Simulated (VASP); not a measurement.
# Sn2Ir (Fm-3m) in VASP: notebook

The runs below take Sn2Ir through single point, with PBEsol.

Everything below comes from runs of VASP 6.6.1. Logs are shortened: lines on timing, memory, paths and dates and some standing lists are left out, and cuts for length are marked.

## Step 1: The undisturbed crystal

It takes space group Fm-3m (No. 225, cubic). Conventional cell: a = 6.347 Å, b = 6.347 Å, c = 6.347 Å, α = 90.00°, β = 90.00°, γ = 90.00°. Around Sn (site symmetry -43m) lie 4 Ir at 2.75 Å. Ir (site symmetry m-3m) has 8 Sn at 2.75 Å as nearest neighbours.

## Step 2: Single point, PBEsol (equal strain along all axes, cell held, atoms relaxed: -1.5 %)

The input, INCAR:

```
SYSTEM = Sn2Ir
ALGO     = Fast           ! electronic algorithm
EDIFF    = 1E-6           ! SCF threshold, eV
ENCUT    = 520            ! plane-wave cutoff, eV
GGA      = PS             ! functional
ISIF     = 2              ! what is computed and relaxed
ISMEAR   = 0              ! smearing method
LASPH    = .TRUE.         ! aspherical terms in the spheres
LCHARG   = .FALSE.        ! write CHGCAR
LREAL    = .FALSE.        ! projectors in reciprocal space
LWAVE    = .FALSE.        ! write WAVECAR
NBANDS   = 46             ! bands
NELM     = 100            ! most SCF steps
PREC     = Accurate       ! precision mode
SIGMA    = 0.1            ! smearing width, eV
```

The input, KPOINTS:

```
k-points
0
G
  8 8 6
  0 0 0
```

The input, POSCAR:

```
Sn2Ir
1.0
    3.1261392186      3.1261392186      0.0000000000
   -3.1261392186      3.1261392186      0.0000000000
    0.0000000000      0.0000000000      6.2522784371
Sn Ir
4 2
Direct
    0.0000000000      0.5000000000      0.7500000000
    0.5000000000      0.0000000000      0.7500000000
    0.5000000000      0.0000000000      0.2500000000
    0.0000000000      0.5000000000      0.2500000000
    0.0000000000      0.0000000000      0.0000000000
    0.5000000000      0.5000000000      0.5000000000
```

Potentials or basis: VASP PAW PBE potentials, release 64 (Sn_d, Ir).

Started as:

```sh
$ cat potpaw_PBE.64/Sn_d/POTCAR potpaw_PBE.64/Ir/POTCAR > POTCAR
$ mpirun -np 1 vasp_std > vasp.out
```

OUTCAR:

```text
SYSTEM = Sn2Ir
   EDIFF = 1E-6
   ENCUT = 520
   GGA = PS
   ISIF = 2
   ISMEAR = 0
   LASPH = .TRUE.
   LREAL = .FALSE.
   NELM = 100
   PREC = Accurate

 ion  position               nearest neighbor table
   1  0.000  0.500  0.750-   5 2.71   6 2.71   5 2.71   6 2.71   4 3.13   4 3.13   2 3.13   2 3.13
                             2 3.13   2 3.13
   2  0.500  0.000  0.750-   5 2.71   6 2.71   6 2.71   5 2.71   3 3.13   3 3.13   1 3.13   1 3.13
                             1 3.13   1 3.13
   3  0.500  0.000  0.250-   5 2.71   6 2.71   6 2.71   5 2.71   2 3.13   2 3.13   4 3.13   4 3.13
                             4 3.13   4 3.13
   4  0.000  0.500  0.250-   5 2.71   6 2.71   5 2.71   6 2.71   1 3.13   1 3.13   3 3.13   3 3.13
                             3 3.13   3 3.13
   5  0.000  0.000  0.000-   1 2.71   2 2.71   3 2.71   4 2.71   1 2.71   4 2.71   2 2.71   3 2.71

   6  0.500  0.500  0.500-   1 2.71   2 2.71   3 2.71   4 2.71   2 2.71   3 2.71   1 2.71   4 2.71

  LATTYP: Found a simple tetragonal cell.
 ALAT       =     4.4210284808
 C/A-ratio  =     1.4142135624

  Lattice vectors:

 A1 = (   3.1261392186,   3.1261392186,   0.0000000000)
 A2 = (  -3.1261392186,   3.1261392186,   0.0000000000)
 A3 = (   0.0000000000,   0.0000000000,   6.2522784371)

Analysis of symmetry for initial positions (statically):
=====================================================================
 Subroutine PRICEL returns following result:

  LATTYP: Found a face centered cubic cell.
 ALAT       =     6.2522784372

  Lattice vectors:

 A1 = (   0.0000000000,  -3.1261392186,  -3.1261392185)
 A2 = (   3.1261392186,   0.0000000000,  -3.1261392186)
 A3 = (   3.1261392186,  -3.1261392186,   0.0000000000)

   2 primitive cells build up your supercell.

 Routine SETGRP: Setting up the symmetry group for a
 simple tetragonal supercell.

 Subroutine GETGRP returns: Found 16 space group operations
 (whereof 16 operations were pure point group operations)
 out of a pool of 16 trial point group operations.

The static configuration has the point symmetry D_4h.

Analysis of symmetry for dynamics (positions and initial velocities):
=====================================================================
 Subroutine PRICEL returns following result:

  LATTYP: Found a face centered cubic cell.
 ALAT       =     6.2522784372

  Lattice vectors:

 A1 = (   0.0000000000,  -3.1261392186,  -3.1261392185)
 A2 = (   3.1261392186,   0.0000000000,  -3.1261392186)
 A3 = (   3.1261392186,  -3.1261392186,   0.0000000000)

   2 primitive cells build up your supercell.

 Routine SETGRP: Setting up the symmetry group for a
 simple tetragonal supercell.

 Subroutine GETGRP returns: Found 16 space group operations
 (whereof 16 operations were pure point group operations)
 out of a pool of 16 trial point group operations.

The dynamic configuration has the point symmetry D_4h.

 Subroutine INISYM returns: Found 16 space group operations
 (whereof 16 operations are pure point group operations),
 and found     2 'primitive' translations

----------------------------------------------------------------------------------------

                                     Primitive cell

  volume of cell :      61.1019

  direct lattice vectors                    reciprocal lattice vectors
     0.000000000 -3.126139219 -3.126139219    -0.159941693 -0.159941693 -0.159941693
     3.126139219  0.000000000 -3.126139219     0.159941693  0.159941693 -0.159941693
     3.126139219 -3.126139219  0.000000000     0.159941693 -0.159941693  0.159941693

  length of vectors
     4.421028481  4.421028481  4.421028481     0.277027139  0.277027139  0.277027139

  position of ions in fractional coordinates (direct lattice)
     0.250000000  0.250000000  0.250000000
     0.750000000  0.750000000  0.750000000
     0.000000000  0.000000000  0.000000000

  ion indices of the primitive-cell ions
   primitive index   ion index
                 1           1
                 2           4
                 3           5

----------------------------------------------------------------------------------------

 KPOINTS: k-points

Automatic generation of k-mesh.
 Grid dimensions read from file:
 generate k-points for:    8    8    6

 Generating k-lattice:

  Cartesian coordinates                     Fractional coordinates (reciprocal lattice)
     0.019992712  0.019992712  0.000000000     0.125000000  0.000000000  0.000000000
    -0.019992712  0.019992712  0.000000000     0.000000000  0.125000000  0.000000000
     0.000000000  0.000000000  0.026656949     0.000000000  0.000000000  0.166666667

  Length of vectors
     0.028273964  0.028273964  0.026656949

  Shift w.r.t. Gamma in fractional coordinates (k-lattice)
     0.000000000  0.000000000  0.000000000

 Subroutine IBZKPT returns following result:
 ===========================================

 Found     60 irreducible k-points:

 Following reciprocal coordinates:
            Coordinates               Weight
  0.000000  0.000000  0.000000      1.000000
  0.125000  0.000000  0.000000      4.000000
  0.250000  0.000000  0.000000      4.000000
  0.375000  0.000000  0.000000      4.000000
  0.500000  0.000000  0.000000      2.000000
  0.125000  0.125000  0.000000      4.000000
[... 16 lines left out ...]
  0.375000  0.125000  0.166667     16.000000
  0.500000  0.125000  0.166667      8.000000
 [... further k-points ...]
   k-points           NKPTS =     60   k-points in BZ     NKDIM =     60   number of bands    NBANDS=     46
   number of dos      NEDOS =    301   number of ions     NIONS =      6
   total plane-waves  NPLWV =  62208
   dimension x,y,z NGX =    36 NGY =   36 NGZ =   48
   dimension x,y,z NGXF=    72 NGYF=   72 NGZF=   96
   ions per type =               4   2
   NGX,Y,Z   is equivalent  to a cutoff of  13.54, 13.54, 12.76 a.u.
   NGXF,Y,Z  is equivalent  to a cutoff of  27.07, 27.07, 25.53 a.u.
 SYSTEM =  Sn2Ir
   PREC   = accura    normal or accurate (medium, high low for compatibility)
   ISTART =      0    job   : 0-new  1-cont  2-samecut
   ICHARG =      2    charge: 1-file 2-atom 10-const
   ISPIN  =      1    spin polarized calculation?
   LNONCOLLINEAR =      F non collinear calculations
   LSORBIT =      F    spin-orbit coupling
   LASPH  =      T    aspherical Exc in radial PAW
   ENCUT  =  520.0 eV  38.22 Ry    6.18 a.u.   8.22  8.22 11.63*2*pi/ulx,y,z
   NELM   =    100;   NELMIN=  2; NELMDL= -5     # of ELM steps
   EDIFF  = 0.1E-05   stopping-criterion for ELM
   LREAL  =      F    real-space projection
   EDIFFG = 0.1E-04   stopping-criterion for IOM
   NSW    =      0    number of steps for IOM
   IBRION =     -1    ionic relax: 0-MD 1-quasi-New 2-CG
   NFREE  =      0    steps in history (QN), initial steepest desc. (CG)
   ISIF   =      2    stress and relaxation
   ISYM   =      2    0-nonsym 1-usesym 2-fastsym
   POTIM  = 0.5000    time-step for ionic-motion
   TEBEG  =    0.0;   TEEND  =   0.0 temperature during run
   PSTRESS=    0.0 pullay stress
   NELECT =      74.0000    total number of electrons
   NUPDOWN=      -1.0000    fix difference up-down
   EMIN   =  10.00;   EMAX   =-10.00  energy-range for DOS
   EFERMI =   0.00;   METHOD = LEGACY
   ISMEAR =     0;   SIGMA  =   0.10  broadening in eV -4-tet -1-fermi 0-gaus
   EFERMI_NEDOS =   21; number of points for ismear=-14 and -15
   IALGO  =     68    algorithm
   IMIX   =      4    mixing-type and parameters
     AMIX     =   0.40;   BMIX     =  1.00
     AMIX_MAG =   1.60;   BMIX_MAG =  1.00
  volume/ion in A,a.u.               =      20.37       137.45
  Fermi-wavevector in a.u.,A,eV,Ry     =   1.385023  2.617315 26.099915  1.918290
  Thomas-Fermi vector in A             =   2.509473
   LORBIT       =      0    0 simple, 1 ext, 2 COOP (PROOUT), +10 PAW based schemes
   GGA     = PS    functional components
   LHFCALC =     F    Hartree Fock is set to
   AEXX    =    0.0000 exact exchange contribution
   IVDW    =     0    specifies the selected vdW correction
   LEPSILON=     F    determine dielectric tensor
   LRPA    =     F    only Hartree local field effects (RPA)
 non-spin polarized calculation
 RMM-DIIS sequential band-by-band and
 Gauss-broadening in eV      SIGMA  =   0.10
  energy-cutoff  :      520.00
  volume of cell :      122.20
 maximum number of plane-waves:      3352
 NGX is ok and might be reduce to    36
   NGX = 17   NGY = 17   NGZ = 23

 number of electron      73.9999966 magnetization

 Free energy of the ion-electron system (eV)
  ---------------------------------------------------
  ext. energy  EPLUGINS =         0.00000000
  ---------------------------------------------------
  free energy    TOTEN  =       -38.39085192 eV

  energy without entropy =      -38.37769199  energy(sigma->0) =      -38.38427196

 E-fermi :   9.4159     XC(G=0): -11.7141

 val. band max:        9.4078995089   @ k =   0.2500   0.2500   0.0000
 cond. band min:       9.4185936966   @ k =   0.1250   0.0000   0.5000
 fundamental gap:      0.0106941877
 Fermi energy:         9.4159306948

 k-point     1 :       0.0000    0.0000    0.0000
  band No.  band energies     occupation
      1     -12.0639      2.00000
      2     -12.0636      2.00000
      3     -12.0375      2.00000
      4     -11.9769      2.00000
      5     -11.9300      2.00000
      6     -11.9299      2.00000
[... 38 lines left out ...]
     45      14.0289      0.00000
     46      14.0290      0.00000

 k-point     2 :       0.1250    0.0000    0.0000
  band No.  band energies     occupation
      1     -12.0567      2.00000
      2     -12.0471      2.00000
      3     -12.0220      2.00000
      4     -11.9660      2.00000
      5     -11.9301      2.00000
      6     -11.9260      2.00000
[... 38 lines left out ...]
     45      14.2464      0.00000
     46      14.4034      0.00000

 k-point     3 :       0.2500    0.0000    0.0000
  band No.  band energies     occupation
      1     -12.0376      2.00000
      2     -11.9990      2.00000
      3     -11.9772      2.00000
      4     -11.9366      2.00000
      5     -11.9289      2.00000
      6     -11.9286      2.00000
[... 38 lines left out ...]
     45      14.6005      0.00000
     46      14.8699      0.00000

 k-point     4 :       0.3750    0.0000    0.0000
  band No.  band energies     occupation
      1     -12.0103      2.00000
      2     -11.9520      2.00000
      3     -11.9258      2.00000
      4     -11.9219      2.00000
      5     -11.9086      2.00000
      6     -11.8984      2.00000
[... 920 lines left out ...]
     45      14.3999      0.00000
     46      14.5460      0.00000

 k-point    23 :       0.3750    0.1250    0.1667
  band No.  band energies     occupation
      1     -12.0059      2.00000
      2     -11.9416      2.00000
      3     -11.9300      2.00000
      4     -11.9168      2.00000
      5     -11.9001      2.00000
      6     -11.8985      2.00000
[... 38 lines left out ...]
     45      14.7765      0.00000
     46      15.4183      0.00000

 k-point    24 :       0.5000    0.1250    0.1667
  band No.  band energies     occupation
      1     -11.9731      2.00000
      2     -11.9731      2.00000
      3     -11.9163      2.00000
      4     -11.9163      2.00000
      5     -11.8589      2.00000
      6     -11.8589      2.00000
[... 38 lines left out ...]
     45      14.8996      0.00000
     46      14.8999      0.00000

 [... further k-points ...]

------------------------ aborting loop because EDIFF is reached ----------------------------------------

  FORCE on cell =-STRESS in cart. coord.  units (eV):
  Direction    XX          YY          ZZ          XY          YZ          ZX
  --------------------------------------------------------------------------------------
  -------------------------------------------------------------------------------------
  Total        4.8934752      4.8934752      4.8734181      0.0000000      0.0000000     -0.0000000
  in kB       64.1568505     64.1568505     63.8938885      0.0000000      0.0000000     -0.0000000
  external PRESSURE =      64.0691965 kB  Pullay stress =       0.0000000 kB

 VOLUME and BASIS-vectors are now :
 -----------------------------------------------------------------------------
  energy-cutoff  :      520.00
  volume of cell :      122.20
      direct lattice vectors                 reciprocal lattice vectors
     3.126139219  3.126139219  0.000000000     0.159941693  0.159941693  0.000000000
    -3.126139219  3.126139219  0.000000000    -0.159941693  0.159941693  0.000000000
     0.000000000  0.000000000  6.252278437     0.000000000  0.000000000  0.159941693

 POSITION                                       TOTAL-FORCE (eV/Angst)
 -----------------------------------------------------------------------------------
     -1.56307      1.56307      4.68921        -0.000000     -0.000000      0.000000
      1.56307      1.56307      4.68921        -0.000000      0.000000     -0.000000
      1.56307      1.56307      1.56307        -0.000000      0.000000      0.000000
     -1.56307      1.56307      1.56307         0.000000      0.000000      0.000000
      0.00000      0.00000      0.00000         0.000000     -0.000000      0.000000
      0.00000      3.12614      3.12614         0.000000     -0.000000      0.000000
 -----------------------------------------------------------------------------------
    total drift:                                0.000000      0.000000      0.000000

  FREE ENERGIE OF THE ION-ELECTRON SYSTEM (eV)
  ---------------------------------------------------
  free  energy   TOTEN  =       -38.3908519220 eV

  energy  without entropy=      -38.3776919915  energy(sigma->0) =      -38.38427196
```

It took 2.4 min on 1 thread of Intel Xeon 6975P-C (Granite Rapids), shared host; peak memory 0.42 GiB.

What came out:

| Quantity | Value |
| --- | --- |
| Free energy | -38.3909 eV |
| Pressure | 6.4 GPa |
| Band gap on the k mesh | none (metal or under the smearing width) |

Levels at points of the mesh, in eV from the Fermi level:
| k point | band 35 | band 36 | band 37 | band 38 | band 39 | band 40 |
| --- | --- | --- | --- | --- | --- | --- |
| (0.00, 0.00, 0.00) | -2.08 | -1.97 | 1.52 | 3.41 | 3.76 | 3.76 |
| (0.50, 0.00, 0.00) | -1.24 | -1.24 | 0.52 | 0.52 | 2.50 | 2.50 |
| (0.50, 0.50, 0.00) | -2.26 | -2.26 | -2.08 | -2.08 | 1.52 | 1.52 |
| (0.00, 0.00, 0.50) | -0.01 | -0.01 | -0.01 | -0.01 | 0.44 | 0.44 |
| (0.50, 0.00, 0.50) | -0.05 | -0.05 | -0.05 | -0.05 | 1.36 | 1.36 |
| (0.50, 0.50, 0.50) | -2.12 | -2.12 | -0.84 | -0.84 | 3.62 | 3.62 |

Caveat: the PAW data sets were made with another functional, which shifts forces and pressure a little.

## Step 3: Single point, PBEsol (strain along c alone, the other axes held, atoms relaxed: +3.0 %)

The input, INCAR:

```
PREC     = Accurate       # precision mode
ENCUT    = 520            # plane-wave cutoff, eV
EDIFF    = 1E-6           # SCF threshold, eV
ISMEAR   = 0              # smearing method
SIGMA    = 0.1            # smearing width, eV
LREAL    = False          # projectors in reciprocal space
LASPH    = True           # aspherical terms in the spheres
NELM     = 100            # most SCF steps
ALGO     = Fast           # electronic algorithm
ISIF     = 2              # what is computed and relaxed
LWAVE    = False          # write WAVECAR
LCHARG   = False          # write CHGCAR
GGA      = PS             # functional
NBANDS   = 46             # bands
```

The input, KPOINTS:

```
regular mesh
0
Gamma
  8 8 6
```

Edit POSCAR of step 2 so:

```diff
@@ -2,5 +2,5 @@
 1.0
-    3.1261392186      3.1261392186      0.0000000000
-   -3.1261392186      3.1261392186      0.0000000000
-    0.0000000000      0.0000000000      6.2522784371
+    3.1737454595      3.1737454595      0.0000000000
+   -3.1737454595      3.1737454595      0.0000000000
+    0.0000000000      0.0000000000      6.5379156467
 Sn Ir
```

Potentials or basis: VASP PAW PBE potentials, release 64 (Sn_d, Ir).

Started as:

```sh
$ cat potpaw_PBE.64/Sn_d/POTCAR potpaw_PBE.64/Ir/POTCAR > POTCAR
$ mpirun -np 1 vasp_std > vasp.out
```

Run time: 3.7 min. Hardware: 1 thread of Intel Xeon Platinum 8559C (Emerald Rapids), shared host; peak memory 0.43 GiB.

Results (log left out):

| Quantity | Value |
| --- | --- |
| Free energy | -38.4429 eV |
| Pressure | -3.5 GPa |
| Band gap on the k mesh | none (metal or under the smearing width) |

Stress tensor (GPa, compression positive):
```
-2.88  0.00  0.00
 0.00 -2.88  0.00
 0.00  0.00 -4.77
```

Levels at points of the mesh, in eV from the Fermi level:
```tsv
k point	band 34	band 35	band 36	band 37	band 38	band 39	band 40	band 41
(0.00, 0.00, 0.00)	-2.05	-1.94	-1.80	1.28	3.08	3.42	3.69	3.69
(0.50, 0.00, 0.00)	-1.78	-1.25	-1.25	0.60	0.60	2.42	2.42	2.65
(0.50, 0.50, 0.00)	-2.25	-2.04	-2.04	-1.83	-1.83	1.15	1.15	3.25
(0.00, 0.00, 0.50)	-0.80	0.05	0.05	0.05	0.05	0.10	0.10	3.48
(0.50, 0.00, 0.50)	-1.92	-0.10	-0.10	0.08	0.08	1.31	1.31	2.39
(0.50, 0.50, 0.50)	-2.24	-1.84	-1.84	-0.79	-0.79	3.17	3.17	3.17
```

Caveat: the PAW data sets were made with another functional, which shifts forces and pressure a little.
